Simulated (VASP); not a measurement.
# Si15As (a cell with a defect) in VASP: a series of runs

Runs on Si15As (a cell with a defect). Level: PBE. Tasks: single point.

Program: VASP 6.6.1. These are calculated values, not measurements. Logs are shortened: lines on timing, memory, paths and dates and some standing lists are left out, and cuts for length are marked.

## (1) The cell of the first run

The cell holds a defect, 32 atoms: a = 9.474 Å, b = 9.474 Å, c = 9.474 Å, α = 109.47°, β = 109.47°, γ = 109.47°.

## (2) Single point, PBE

Input file INCAR:

```
SYSTEM = Si15As
PREC = Accurate
ENCUT = 400
EDIFF = 1E-6
ISMEAR = -1
SIGMA = 0.01
LREAL = Auto
LASPH = .True.
NELM = 120
ALGO = Normal
ISIF = 2
LWAVE = .False.
LCHARG = .False.
GGA = PE
NBANDS = 87
NELECT = 128.0
GGA_COMPAT = .False.
```

Input file KPOINTS:

```
regular mesh
0
Gamma
  1 1 1
  0 0 0
```

Input file POSCAR:

```
Si15As
1.0
   -5.4697269702      5.4697269702      5.4697269702
    5.4697269702     -5.4697269702      5.4697269702
    5.4697269702      5.4697269702     -5.4697269702
Si As
30 2
Direct
    0.0013225950     -0.0020604707      0.2514192217
    0.0012829858      0.2507156481     -0.0012365533
   -0.0010946150      0.4997913222      0.7502087225
   -0.0012337133      0.7493894235      0.5005367632
    0.2510178205     -0.0002636724      0.0003920050
    0.2506556489      0.2472005002      0.7497119171
    0.2506629789      0.7488964047      0.2479097250
    0.5030526340      0.0014189612      0.7531951394
    0.5001827395      0.2400380186      0.5005647335
    0.5003699776      0.4998395265      0.2408625556
    0.5030979477      0.7524350581      0.0023426324
    0.7514311714      0.0003014253      0.5007573980
    0.7492881994      0.2500721302      0.2508457751
    0.7513879696      0.4999530199      0.0009564614
    0.7599640627      0.7594376133      0.7602150257
    0.0004770145     -0.0003746547      0.5006069453
   -0.0080658627      0.2399552966      0.2407607023
    0.0004800892      0.4998646833      0.0003050991
    0.0026430186      0.7494132023      0.7502336536
    0.2487365378     -0.0019402750      0.2480013453
    0.2487235952      0.2473703637     -0.0011589553
    0.2516432886      0.4997715661      0.7603605144
    0.2515402369      0.7596567483      0.5004904263
    0.5006455045      0.0000167639      0.0008708384
    0.5015361763      0.2507011921      0.7532557600
    0.5016190278      0.7525340767      0.2516439514
    0.7503757400      0.0014090608      0.7496763019
    0.7529613714      0.2502786083      0.5005315252
    0.7530192270      0.4996789135      0.2509630685
    0.7503965252      0.7489556318      0.0022340179
    0.2434551923      0.4998447125      0.5005861181
    0.5081388944      0.4997326172      0.5004814554
```

Potentials or basis: VASP PAW PBE potentials, release 64 (Si, As).

Run with:

```bash
cat potpaw_PBE.64/Si/POTCAR potpaw_PBE.64/As/POTCAR > POTCAR
mpirun -np 1 vasp_gam > vasp.out
```

OUTCAR:

```text
SYSTEM = Si15As
   PREC = Accurate
   ENCUT = 400
   EDIFF = 1E-6
   ISMEAR = -1
   LREAL = Auto
   LASPH = .True.
   NELM = 120
   ISIF = 2
   GGA = PE
   NELECT = 128.0

 ion  position               nearest neighbor table
   1  0.001  0.998  0.251-  20 2.35  17 2.36  16 2.36  30 2.37
   2  0.001  0.251  0.999-  21 2.35  17 2.36  18 2.36  27 2.37
   3  0.999  0.500  0.750-  19 2.35  28 2.35  22 2.36  18 2.36
   4  0.999  0.749  0.501-  29 2.35  19 2.35  23 2.36  16 2.37
   5  0.251  1.000  0.000-  21 2.36  20 2.36  24 2.36  19 2.36
   6  0.251  0.247  0.750-  25 2.35  22 2.36  16 2.36  21 2.37
[... 24 lines left out ...]
  31  0.243  0.500  0.501-  22 2.44  17 2.44  23 2.44  32 2.51
  32  0.508  0.500  0.500-  10 2.44   9 2.44  15 2.44  31 2.51

  LATTYP: Found a body centered cubic cell.
 ALAT       =    10.9394539404

  Lattice vectors:

 A1 = (  -5.4697269702,   5.4697269702,   5.4697269702)
 A2 = (   5.4697269702,  -5.4697269702,   5.4697269702)
 A3 = (   5.4697269702,   5.4697269702,  -5.4697269702)

Analysis of symmetry for initial positions (statically):
=====================================================================
 Subroutine PRICEL returns:
 Original cell was already a primitive cell.

 Routine SETGRP: Setting up the symmetry group for a
 body centered cubic supercell.

 Subroutine GETGRP returns: Found  1 space group operations
 (whereof  1 operations were pure point group operations)
 out of a pool of 48 trial point group operations.

The static configuration has the point symmetry C_1 .

Analysis of symmetry for dynamics (positions and initial velocities):
=====================================================================
 Subroutine PRICEL returns:
 Original cell was already a primitive cell.

 Routine SETGRP: Setting up the symmetry group for a
 body centered cubic supercell.

 Subroutine GETGRP returns: Found  1 space group operations
 (whereof  1 operations were pure point group operations)
 out of a pool of 48 trial point group operations.

The dynamic configuration has the point symmetry C_1 .

 Subroutine INISYM returns: Found  1 space group operations
 (whereof  1 operations are pure point group operations),
 and found     1 'primitive' translations

----------------------------------------------------------------------------------------

                                     Primitive cell

  volume of cell :     654.5713

  direct lattice vectors                    reciprocal lattice vectors
    -5.469726970  5.469726970  5.469726970     0.000000000  0.091412241  0.091412241
     5.469726970 -5.469726970  5.469726970     0.091412241  0.000000000  0.091412241
     5.469726970  5.469726970 -5.469726970     0.091412241  0.091412241  0.000000000

  length of vectors
     9.473845016  9.473845016  9.473845016     0.129276431  0.129276431  0.129276431

  position of ions in fractional coordinates (direct lattice)
     0.001322595  0.997939529  0.251419222
     0.001282986  0.250715648  0.998763447
     0.998905385  0.499791322  0.750208722
     0.998766287  0.749389423  0.500536763
     0.251017821  0.999736328  0.000392005
     0.250655649  0.247200500  0.749711917
[... 24 lines left out ...]
     0.243455192  0.499844712  0.500586118
     0.508138894  0.499732617  0.500481455

  ion indices of the primitive-cell ions
   primitive index   ion index
                 1           1
                 2           2
                 3           3
                 4           4
                 5           5
                 6           6
[... 24 lines left out ...]
                31          31
                32          32

----------------------------------------------------------------------------------------

 KPOINTS: regular mesh

Automatic generation of k-mesh.
 Grid dimensions read from file:
 generate k-points for:    1    1    1

 Generating k-lattice:

  Cartesian coordinates                     Fractional coordinates (reciprocal lattice)
     0.000000000  0.091412241  0.091412241     1.000000000  0.000000000  0.000000000
     0.091412241  0.000000000  0.091412241     0.000000000  1.000000000  0.000000000
     0.091412241  0.091412241  0.000000000     0.000000000  0.000000000  1.000000000

  Length of vectors
     0.129276431  0.129276431  0.129276431

  Shift w.r.t. Gamma in fractional coordinates (k-lattice)
     0.000000000  0.000000000  0.000000000

 Subroutine IBZKPT returns following result:
 ===========================================

 Found      1 irreducible k-points:

 Following reciprocal coordinates:
            Coordinates               Weight
  0.000000  0.000000  0.000000      1.000000
   k-points           NKPTS =      1   k-points in BZ     NKDIM =      1   number of bands    NBANDS=     87
   number of dos      NEDOS =    301   number of ions     NIONS =     32
   total plane-waves  NPLWV = 262144
   dimension x,y,z NGX =    64 NGY =   64 NGZ =   64
   dimension x,y,z NGXF=   128 NGYF=  128 NGZF=  128
   ions per type =              30   2
   NGX,Y,Z   is equivalent  to a cutoff of  11.23, 11.23, 11.23 a.u.
   NGXF,Y,Z  is equivalent  to a cutoff of  22.46, 22.46, 22.46 a.u.
 SYSTEM =  Si15As
   PREC   = accura    normal or accurate (medium, high low for compatibility)
   ISTART =      0    job   : 0-new  1-cont  2-samecut
   ICHARG =      2    charge: 1-file 2-atom 10-const
   ISPIN  =      1    spin polarized calculation?
   LNONCOLLINEAR =      F non collinear calculations
   LSORBIT =      F    spin-orbit coupling
   LASPH  =      T    aspherical Exc in radial PAW
   ENCUT  =  400.0 eV  29.40 Ry    5.42 a.u.  15.45 15.45 15.45*2*pi/ulx,y,z
   NELM   =    120;   NELMIN=  2; NELMDL= -5     # of ELM steps
   EDIFF  = 0.1E-05   stopping-criterion for ELM
   LREAL  =      T    real-space projection
   EDIFFG = 0.1E-04   stopping-criterion for IOM
   NSW    =      0    number of steps for IOM
   IBRION =     -1    ionic relax: 0-MD 1-quasi-New 2-CG
   NFREE  =      0    steps in history (QN), initial steepest desc. (CG)
   ISIF   =      2    stress and relaxation
   ISYM   =      2    0-nonsym 1-usesym 2-fastsym
   POTIM  = 0.5000    time-step for ionic-motion
   TEBEG  =    0.0;   TEEND  =   0.0 temperature during run
   PSTRESS=    0.0 pullay stress
   NELECT =     128.0000    total number of electrons
   NUPDOWN=      -1.0000    fix difference up-down
   EMIN   =  10.00;   EMAX   =-10.00  energy-range for DOS
   EFERMI =   0.00;   METHOD = LEGACY
   ISMEAR =    -1;   SIGMA  =   0.01  broadening in eV -4-tet -1-fermi 0-gaus
   EFERMI_NEDOS =   21; number of points for ismear=-14 and -15
   IALGO  =     38    algorithm
   IMIX   =      4    mixing-type and parameters
     AMIX     =   0.40;   BMIX     =  1.00
     AMIX_MAG =   1.60;   BMIX_MAG =  1.00
  volume/ion in A,a.u.               =      20.46       138.04
  Fermi-wavevector in a.u.,A,eV,Ry     =   0.950224  1.795662 12.285041  0.902925
  Thomas-Fermi vector in A             =   2.078580
   LORBIT       =      0    0 simple, 1 ext, 2 COOP (PROOUT), +10 PAW based schemes
   GGA     = PE    functional components
   LHFCALC =     F    Hartree Fock is set to
   AEXX    =    0.0000 exact exchange contribution
   IVDW    =     0    specifies the selected vdW correction
   LEPSILON=     F    determine dielectric tensor
   LRPA    =     F    only Hartree local field effects (RPA)
 non-spin polarized calculation
  energy-cutoff  :      400.00
  volume of cell :      654.57
 maximum number of plane-waves:      5997
 NGX is ok and might be reduce to    64
   NGX = 31   NGY = 31   NGZ = 31

 number of electron     127.9999992 magnetization

 Free energy of the ion-electron system (eV)
  ---------------------------------------------------
  ext. energy  EPLUGINS =         0.00000000
  ---------------------------------------------------
  free energy    TOTEN  =      -178.76433418 eV

  energy without entropy =     -178.76433336  energy(sigma->0) =     -178.76433377

 E-fermi :   5.7299     XC(G=0):  -9.2708

 val. band max:        5.5941266586   @ k =   0.0000   0.0000   0.0000
 cond. band min:       5.8647253948   @ k =   0.0000   0.0000   0.0000
 fundamental gap:      0.2705987362
 Fermi energy:         5.7299143551

 k-point     1 :       0.0000    0.0000    0.0000
  band No.  band energies     occupation
      1      -7.5589      2.00000
      2      -5.9513      2.00000
      3      -5.7228      2.00000
      4      -4.2315      2.00000
      5      -4.2310      2.00000
      6      -4.2296      2.00000
[... 68 lines left out ...]
     75       7.9172      0.00000
     76       8.0040      0.00000
 [bands above 76 left out]

------------------------ aborting loop because EDIFF is reached ----------------------------------------

  FORCE on cell =-STRESS in cart. coord.  units (eV):
  Direction    XX          YY          ZZ          XY          YZ          ZX
  --------------------------------------------------------------------------------------
  -------------------------------------------------------------------------------------
  Total      -12.5564092    -12.5543015    -12.5574964      0.4372475     -0.4428748      0.4323941
  in kB      -30.7340013    -30.7288424    -30.7366626      1.0702395     -1.0840134      1.0583599
  external PRESSURE =     -30.7331688 kB  Pullay stress =       0.0000000 kB

 VOLUME and BASIS-vectors are now :
 -----------------------------------------------------------------------------
  energy-cutoff  :      400.00
  volume of cell :      654.57
      direct lattice vectors                 reciprocal lattice vectors
    -5.469726970  5.469726970  5.469726970     0.000000000  0.091412241  0.091412241
     5.469726970 -5.469726970  5.469726970     0.091412241  0.000000000  0.091412241
     5.469726970  5.469726970 -5.469726970     0.091412241  0.091412241  0.000000000

 POSITION                                       TOTAL-FORCE (eV/Angst)
 -----------------------------------------------------------------------------------
      6.82642     -4.07603      4.09050        -0.006902     -0.049217      0.042052
      6.82729      4.09863     -4.08460        -0.011835      0.040218     -0.051790
      1.37342      6.83345      4.09402        -0.032072     -0.023589      0.032507
      1.37378      4.10182      6.82414        -0.028187      0.034630     -0.017518
      4.09743     -4.09314      6.83914         0.055391     -0.036759     -0.042486
      4.08182      4.11962     -1.37758         0.047036      0.006560      0.037713
[... 24 lines left out ...]
      4.14045      1.33569      1.32758         0.000614     -0.004695      0.006898
      2.69152      2.78348      2.77529         0.002770     -0.003938      0.001136
 -----------------------------------------------------------------------------------
    total drift:                                0.003548     -0.002166     -0.000014

  FREE ENERGIE OF THE ION-ELECTRON SYSTEM (eV)
  ---------------------------------------------------
  free  energy   TOTEN  =      -178.7643341824 eV

  energy  without entropy=     -178.7643333626  energy(sigma->0) =     -178.76433377
```

It took 2.4 min on 1 thread of Intel Xeon (Emerald Rapids), shared host; peak memory 0.52 GiB.

Results:

* Free energy: -178.7643 eV
* Largest force: 0.201 eV/Å

Forces on the atoms (eV/Å):
```
Si  -0.007 -0.049  0.042
Si  -0.012  0.040 -0.052
Si  -0.032 -0.024  0.033
Si  -0.028  0.035 -0.018
Si   0.055 -0.037 -0.042
Si   0.047  0.007  0.038
Si   0.054  0.034  0.008
Si  -0.032 -0.051  0.012
Si  -0.097  0.099 -0.140
Si  -0.096 -0.148  0.094
Si  -0.036  0.010 -0.054
Si   0.039 -0.039 -0.061
Si   0.021  0.039  0.031
Si   0.038 -0.060 -0.041
Si   0.144  0.097  0.095
Si  -0.042  0.048  0.056
Si  -0.142 -0.100 -0.099
Si  -0.038  0.064  0.039
Si  -0.023 -0.033 -0.029
Si   0.032  0.051 -0.013
Si   0.035 -0.010  0.052
Si   0.097  0.145 -0.099
Si   0.093 -0.095  0.139
Si  -0.060  0.036  0.041
Si  -0.051 -0.036 -0.013
Si  -0.056 -0.013 -0.035
Si   0.013  0.054 -0.031
Si   0.036 -0.036  0.023
Si   0.036  0.020 -0.033
Si   0.008 -0.037  0.052
As   0.001 -0.005  0.007
As   0.003 -0.004  0.001
```

Levels at points of the mesh, in eV from the Fermi level:
```tsv
k point	band 60	band 61	band 62	band 63	band 64	band 65	band 66	band 67	band 68	band 69
(0.00, 0.00, 0.00)	-1.28	-1.28	-0.17	-0.17	-0.14	0.13	0.40	0.74	0.74	0.74
```

Caveat: the k points lie up to 0.81 Å⁻¹ apart, too coarse for converged energies, forces and pressures; the cell carries a net charge on a neutralising background, which shifts energy and pressure; the cell is charged against a uniform background, so pressure and absolute levels hang on convention.

## (3) Single point, PBE, collinear spin

Input file INCAR:

```
  PREC = Accurate
  ENCUT = 400
  EDIFF = 1E-6
  ISMEAR = -1
  SIGMA = 0.01
  LREAL = Auto
  LASPH = True
  NELM = 200
  ALGO = Normal
  ISIF = 2
  LWAVE = False
  LCHARG = True
  ISPIN = 2
  MAGMOM = 0.01 0.01 0.01 0.01 0.02 0.01 0.01 0.01 0.03 0.03 0.01 0.02 0.01 0.02 0.03 0.02 0.03 0.02 0.01 0.01 0.01 0.03 0.03 0.02 0.01 0.01 0.01 0.01 0.01 0.01 0.09 0.11
  LORBIT = 11
  NUPDOWN = 2.0
  GGA = PE
  LELF = True
  LVHAR = True
  NBANDS = 91
  GGA_COMPAT = False
```

Input file KPOINTS:

```
Automatic mesh
0
Gamma
  1 1 1
```

Input file POSCAR:

```
Si15As
1.0
   -5.4697269702      5.4697269702      5.4697269702
    5.4697269702     -5.4697269702      5.4697269702
    5.4697269702      5.4697269702     -5.4697269702
Si As
30 2
Direct
   -0.0006580952      0.0003651230      0.2515838918
   -0.0006927590      0.2520492799     -0.0002456625
   -0.0020441142      0.5015214104      0.7514201481
   -0.0021684130      0.7518785771      0.5009047708
    0.2525542626      0.0033138420      0.0027044859
    0.2486611961      0.2497163827      0.7502767461
    0.2487117207      0.7509485411      0.2492228319
    0.5004353085      0.0026129692      0.7526558126
    0.5008042804      0.2377402434      0.5009559629
    0.5006592724      0.5014258768      0.2373248561
    0.5005002382      0.7532491195      0.0020924854
    0.7506675661     -0.0003893733      0.5008887253
    0.7475224056      0.2511342448      0.2505254437
    0.7506798397      0.5014790787     -0.0008742689
    0.7644750579      0.7651796678      0.7647079518
   -0.0000462863      0.0014064013      0.5009424559
   -0.0092492587      0.2440838788      0.2435413153
   -0.0000220026      0.5015032047      0.0009366033
    0.0044082898      0.7541649841      0.7536116268
    0.2486291712     -0.0001338964      0.2499434460
    0.2486021420      0.2505122590     -0.0007743090
    0.2481157917      0.5015011312      0.7583326130
    0.2480792622      0.7589155116      0.5009451843
    0.5000864131      0.0015576694      0.0010021073
    0.4995371590      0.2507637961      0.7518947659
    0.4994917128      0.7523775541      0.2501767737
    0.7502533475      0.0031102102      0.7516323052
    0.7518043069      0.2488201390      0.5009724225
    0.7516445212      0.5014997479      0.2482673935
    0.7503193261      0.7522236362      0.0026544893
    0.2459997572      0.5015080138      0.5009486378
    0.5279389132      0.5014444216      0.5010486115
```

Potentials or basis: VASP PAW PBE potentials, release 64 (Si, As).

Run with:

```bash
cat potpaw_PBE.64/Si/POTCAR potpaw_PBE.64/As/POTCAR > POTCAR
mpirun -np 1 vasp_gam > vasp.out
```

Run time: 3.3 min. Hardware: 1 thread of Intel Xeon 8481C, shared host; peak memory 0.72 GiB.

Results (log left out):

```
Free energy                                           : -166.9837 eV
Pressure                                              : 1.2 GPa
Largest force                                         : 0.419 eV/Å
Net moment                                            : 2.00 μB per cell
Site moments                                          : Si +0.00, +0.01, +0.03, +0.02 (each value once); As +0.09, +0.11 μB
Valence electrons inside the program's atomic spheres : Si 1.68, 1.69, 1.66, 1.70 (each value once); As 2.80
```

Forces in eV/Å, atoms in the order of the input:
```
Si  -0.103 -0.169  0.212
Si  -0.100  0.212 -0.170
Si  -0.126 -0.189  0.126
Si  -0.128  0.131 -0.186
Si   0.094 -0.146 -0.147
Si   0.173  0.104  0.213
Si   0.168  0.211  0.101
Si  -0.211 -0.168  0.102
Si  -0.243  0.243 -0.193
Si  -0.243 -0.193  0.247
Si  -0.214  0.102 -0.172
Si   0.147 -0.143 -0.096
Si   0.186  0.132  0.126
Si   0.147 -0.095 -0.146
Si   0.191  0.237  0.245
Si  -0.198  0.198  0.058
Si  -0.316 -0.194 -0.191
Si  -0.199  0.058  0.200
Si  -0.145 -0.121 -0.123
Si   0.123  0.020 -0.140
Si   0.122 -0.139  0.019
Si   0.192  0.320 -0.190
Si   0.190 -0.192  0.317
Si  -0.055  0.199  0.200
Si  -0.021 -0.121 -0.137
Si  -0.019 -0.135 -0.121
Si   0.136  0.019 -0.120
Si   0.120 -0.123  0.145
Si   0.120  0.144 -0.121
Si   0.138 -0.119  0.019
As   0.017 -0.021 -0.019
As   0.057 -0.059 -0.055
```

Stress tensor (GPa, compression positive):
```
 1.16  0.06  0.06
 0.06  1.16 -0.06
 0.06 -0.06  1.16
```

Caveat: the k points lie up to 0.81 Å⁻¹ apart, too coarse for converged energies, forces and pressures; the moment is held away from its start; the total moment is fixed, so each spin has its own Fermi level and the state may be an excited one.

[end of part 1 of 2]
